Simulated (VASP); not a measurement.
# Cr (Im-3m) in VASP: single point with PBE

Aim: the single point of Cr with PBE.

Program: VASP 6.6.1. These are calculated values, not measurements. Logs are shortened: lines on timing, memory, paths and dates and some standing lists are left out, and cuts for length are marked.

### Step 1. The structure

It takes space group Im-3m (No. 229, cubic). Conventional cell: a = 2.969 Å, b = 2.969 Å, c = 2.969 Å, α = 90.00°, β = 90.00°, γ = 90.00°. Cr (site symmetry m-3m) is surrounded by 8 Cr at 2.57 Å.

### Step 2. Single point, PBE, collinear spin, typed start

File INCAR:

```
SYSTEM = Cr
PREC     = Accurate       ! precision mode
ENCUT    = 520            ! plane-wave cutoff, eV
EDIFF    = 1E-6           ! SCF threshold, eV
ISMEAR   = -1             ! smearing method
SIGMA    = 0.1            ! smearing width, eV
LREAL    = .False.        ! projectors in reciprocal space
LASPH    = .True.         ! aspherical terms in the spheres
NELM     = 150            ! most SCF steps
ALGO     = Normal         ! electronic algorithm
ISIF     = 2              ! what is computed and relaxed
LWAVE    = .False.        ! write WAVECAR
LCHARG   = .False.        ! write CHGCAR
ISPIN    = 2              ! spin polarisation
MAGMOM   = 2.5 -2.5       ! initial moments
LORBIT   = 11             ! projections on sites
LMAXMIX  = 4              ! l up to which the mixer works
GGA      = PE             ! functional
NBANDS   = 23             ! bands
```

File KPOINTS:

```
Automatic mesh
0
Gamma
  12 12 12
  0 0 0
```

File POSCAR:

```
Cr
1.0
    2.9688993551      0.0000000000      0.0000000000
    0.0000000000      2.9688993551      0.0000000000
    0.0000000000      0.0000000000      2.9688993551
Cr
2
Direct
    0.0000000000      0.0000000000      0.0000000000
    0.5000000000      0.5000000000      0.5000000000
```

Potentials or basis: VASP PAW PBE potentials, release 64 (Cr_pv).

Launch:

```
$ cat potpaw_PBE.64/Cr_pv/POTCAR > POTCAR
$ mpirun -np 1 vasp_std > vasp.out
```

OUTCAR:

```text
SYSTEM = Cr
   PREC = Accurate
   ENCUT = 520
   EDIFF = 1E-6
   ISMEAR = -1
   LREAL = .False.
   LASPH = .True.
   NELM = 150
   ISIF = 2
   ISPIN = 2
   LORBIT = 11
   GGA = PE

 ion  position               nearest neighbor table
   1  0.000  0.000  0.000-   2 2.57   2 2.57   2 2.57   2 2.57   2 2.57   2 2.57   2 2.57   2 2.57

   2  0.500  0.500  0.500-   1 2.57   1 2.57   1 2.57   1 2.57   1 2.57   1 2.57   1 2.57   1 2.57

  LATTYP: Found a simple cubic cell.
 ALAT       =     2.9688993551

  Lattice vectors:

 A1 = (   2.9688993551,   0.0000000000,   0.0000000000)
 A2 = (   0.0000000000,   2.9688993551,   0.0000000000)
 A3 = (   0.0000000000,   0.0000000000,   2.9688993551)

Analysis of symmetry for initial positions (statically):
=====================================================================
 Subroutine PRICEL returns following result:

  LATTYP: Found a body centered cubic cell.
 ALAT       =     2.9688993551
[... 12 lines left out ...]
 Subroutine GETGRP returns: Found 48 space group operations
 (whereof 48 operations were pure point group operations)
 out of a pool of 48 trial point group operations.

The static configuration has the point symmetry O_h .

Analysis of symmetry for dynamics (positions and initial velocities):
=====================================================================
 Subroutine PRICEL returns following result:

  LATTYP: Found a body centered cubic cell.
 ALAT       =     2.9688993551
[... 12 lines left out ...]
 Subroutine GETGRP returns: Found 48 space group operations
 (whereof 48 operations were pure point group operations)
 out of a pool of 48 trial point group operations.

The dynamic configuration has the point symmetry O_h .

Analysis of structural, dynamic, and magnetic symmetry:
=====================================================================
 Subroutine PRICEL returns following result:

  LATTYP: Found a body centered cubic cell.
 ALAT       =     2.9688993551
[... 12 lines left out ...]
 Subroutine GETGRP returns: Found 48 space group operations
 (whereof 48 operations were pure point group operations)
 out of a pool of 48 trial point group operations.

The overall configuration has the point symmetry O_h .

 Subroutine INISYM returns: Found 48 space group operations
 (whereof 48 operations are pure point group operations),
 and found     2 'primitive' translations

----------------------------------------------------------------------------------------

                                     Primitive cell

  volume of cell :      13.0845

  direct lattice vectors                    reciprocal lattice vectors
[... 106 lines left out ...]
  volume/ion in A,a.u.               =      13.08        88.30
  Fermi-wavevector in a.u.,A,eV,Ry     =   1.590559  3.005721 34.421077  2.529878
  Thomas-Fermi vector in A             =   2.689235
   LORBIT       =     11    0 simple, 1 ext, 2 COOP (PROOUT), +10 PAW based schemes
   GGA     = PE    functional components
   LHFCALC =     F    Hartree Fock is set to
   AEXX    =    0.0000 exact exchange contribution
   IVDW    =     0    specifies the selected vdW correction
   LEPSILON=     F    determine dielectric tensor
   LRPA    =     F    only Hartree local field effects (RPA)
 spin polarized calculation
  energy-cutoff  :      520.00
  volume of cell :       26.17
 maximum number of plane-waves:       739
 NGX is ok and might be reduce to    24
   NGX = 11   NGY = 11   NGZ = 11

 number of electron      24.0000016 magnetization      -0.0000000

 number of electron      24.0000016 magnetization       0.0000000

 Free energy of the ion-electron system (eV)
  ---------------------------------------------------
  ext. energy  EPLUGINS =         0.00000000
  ---------------------------------------------------
  free energy    TOTEN  =       -18.94723655 eV

  energy without entropy =      -18.92860108  energy(sigma->0) =      -18.93791882

 E-fermi :   9.3533     XC(G=0): -12.9179

 val. band max:        9.2616679097   @ k =   0.5000   0.5000   0.1667
 cond. band min:       9.3545302446   @ k =   0.4167   0.4167   0.0000
 fundamental gap:      0.0928623349
 Fermi energy:         9.3532793757

 spin component 1

 k-point     1 :       0.0000    0.0000    0.0000
  band No.  band energies     occupation
      1     -34.4333      1.00000
      2     -34.4333      1.00000
      3     -34.4333      1.00000
      4     -32.5728      1.00000
      5     -32.5728      1.00000
      6     -32.5728      1.00000
[... 613 lines left out ...]
     22      20.3478      0.00000
     23      25.6945      0.00000

 [... further k-points ...]

 spin component 2

 k-point     1 :       0.0000    0.0000    0.0000
  band No.  band energies     occupation
      1     -34.4333      1.00000
      2     -34.4333      1.00000
      3     -34.4333      1.00000
      4     -32.5728      1.00000
      5     -32.5728      1.00000
      6     -32.5728      1.00000
[... 613 lines left out ...]
     22      20.3478      0.00000
     23      25.6945      0.00000

 [... further k-points ...]
[... 5 lines left out ...]
  --------------------------------------------------------------------------------------
  -------------------------------------------------------------------------------------
  Total       -2.1639528     -2.1639528     -2.1639528      0.0000000      0.0000000      0.0000000
  in kB     -132.4865962   -132.4865962   -132.4865962      0.0000000      0.0000000      0.0000000
  external PRESSURE =    -132.4865962 kB  Pullay stress =       0.0000000 kB

 VOLUME and BASIS-vectors are now :
 -----------------------------------------------------------------------------
  energy-cutoff  :      520.00
  volume of cell :       26.17
      direct lattice vectors                 reciprocal lattice vectors
     2.968899355  0.000000000  0.000000000     0.336825160  0.000000000  0.000000000
     0.000000000  2.968899355  0.000000000     0.000000000  0.336825160  0.000000000
     0.000000000  0.000000000  2.968899355     0.000000000  0.000000000  0.336825160

 POSITION                                       TOTAL-FORCE (eV/Angst)
 -----------------------------------------------------------------------------------
      0.00000      0.00000      0.00000         0.000000      0.000000     -0.000000
      1.48445      1.48445      1.48445        -0.000000     -0.000000      0.000000
 -----------------------------------------------------------------------------------
    total drift:                                0.000000      0.000000     -0.000000

  FREE ENERGIE OF THE ION-ELECTRON SYSTEM (eV)
  ---------------------------------------------------
  free  energy   TOTEN  =       -18.9472365502 eV

  energy  without entropy=      -18.9286010810  energy(sigma->0) =      -18.93791882

 total charge

# of ion       s       p       d       tot
------------------------------------------
    1        0.396   6.330   4.098  10.823
    2        0.396   6.330   4.098  10.823
--------------------------------------------------
tot          0.792  12.660   8.195  21.647

 magnetization (x)

# of ion       s       p       d       tot
------------------------------------------
    1        0.024   0.017   1.768   1.809
    2       -0.024  -0.017  -1.768  -1.809
--------------------------------------------------
tot          0.000   0.000  -0.000  -0.000
```

Run time: 47 s. Hardware: 1 thread of Intel Xeon Platinum 8488C (Sapphire Rapids), shared host; peak memory 0.19 GiB.

What came out:

```yaml
Free_energy: -18.9472 eV
Pressure: -13.2 GPa
Band_gap_on_the_k_mesh: none (metal or under the smearing width)
Net_moment: 0.00 μB per cell
Site_moments: Cr +1.81, -1.81 μB
Valence_electrons_inside_the_program's_atomic_spheres: Cr 10.82
```
